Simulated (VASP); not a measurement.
Write the native input for VASP 6.6.1 that does the following.

```
Task                   : single point
Functional             : r2SCAN
Potentials or basis    : VASP PAW PBE potentials, release 64 (Li_sv, Se, Tb)
Cutoff                 : 520 eV
k mesh                 : 5 × 5 × 4
Occupations            : gaussian, width 0.05 eV
Spin                   : collinear spin, random start
Starting moments       : [0.0, 0.0, 0.0, 3.81] μB
Hubbard terms          : Tb f U = 3 eV
Further INCAR settings : ALGO = Normal; EDIFF = 1e-07; NBANDS = 29
```

The structure of LiTbSe2 lies in POSCAR:

```
LiTbSe2
1.0
    4.1020549400      0.0000000000      0.0000000000
    0.0000000000      4.1020549400      0.0000000000
    0.0000000000      0.0000000000      5.5953059200
Li Se Tb
1 2 1
Direct
    0.0000000000      0.0000000000      0.0000000000
    0.0000000000      0.0000000000      0.5000000000
    0.5000000000      0.5000000000      0.0000000000
    0.5000000000      0.5000000000      0.5000000000
```

The cell comes from a database or a generator and needn't be the stable form of this composition.

These files were run (other wordings do the same):

INCAR

```
SYSTEM = LiTbSe2
PREC = Accurate ; ENCUT = 520
EDIFF = 1E-7 ; ISMEAR = 0
SIGMA = 0.05 ; LREAL = .False.
LASPH = .True. ; NELM = 120
ALGO = Normal ; ISIF = 2
LWAVE = .False. ; LCHARG = .False.
ISPIN = 2 ; MAGMOM = 0 0 0 3.81
LORBIT = 11 ; LMAXMIX = 6
LDAU = .True. ; LDAUTYPE = 2
LDAUL = -1 -1 3 ; LDAUU = 0 0 3
LDAUJ = 0 0 0 ; LDAUPRINT = 1
METAGGA = R2SCAN ; LMIXTAU = .True.
NBANDS = 29
```

KPOINTS

```
regular mesh
0
Gamma
  5 5 4
  0 0 0
```

Potentials or basis: VASP PAW PBE potentials, release 64 (Li_sv, Se, Tb).

The run is started by

```console
$ cat potpaw_PBE.64/Li_sv/POTCAR potpaw_PBE.64/Se/POTCAR potpaw_PBE.64/Tb/POTCAR > POTCAR
$ mpirun -np 1 vasp_std > vasp.out
```

It gave:

The band gap on the k mesh is none (metal or under the smearing width) and the net moment is 6.00 μB per cell. The site moments are Li -0.00; Se -0.01, +0.03; Tb +5.77 μB. The valence electrons inside the program's atomic spheres are Li 2.01; Se 3.99, 3.95; Tb 16.18.

Caveat: the magnetic or orbital state may not be the lowest; spin-orbit coupling is left out, which moves the levels of the heavy elements.

It took 13 min on 1 thread of Intel(R) Xeon(R) 6975P-C (Granite Rapids), with other jobs on the host, peak memory 0.33 GiB.
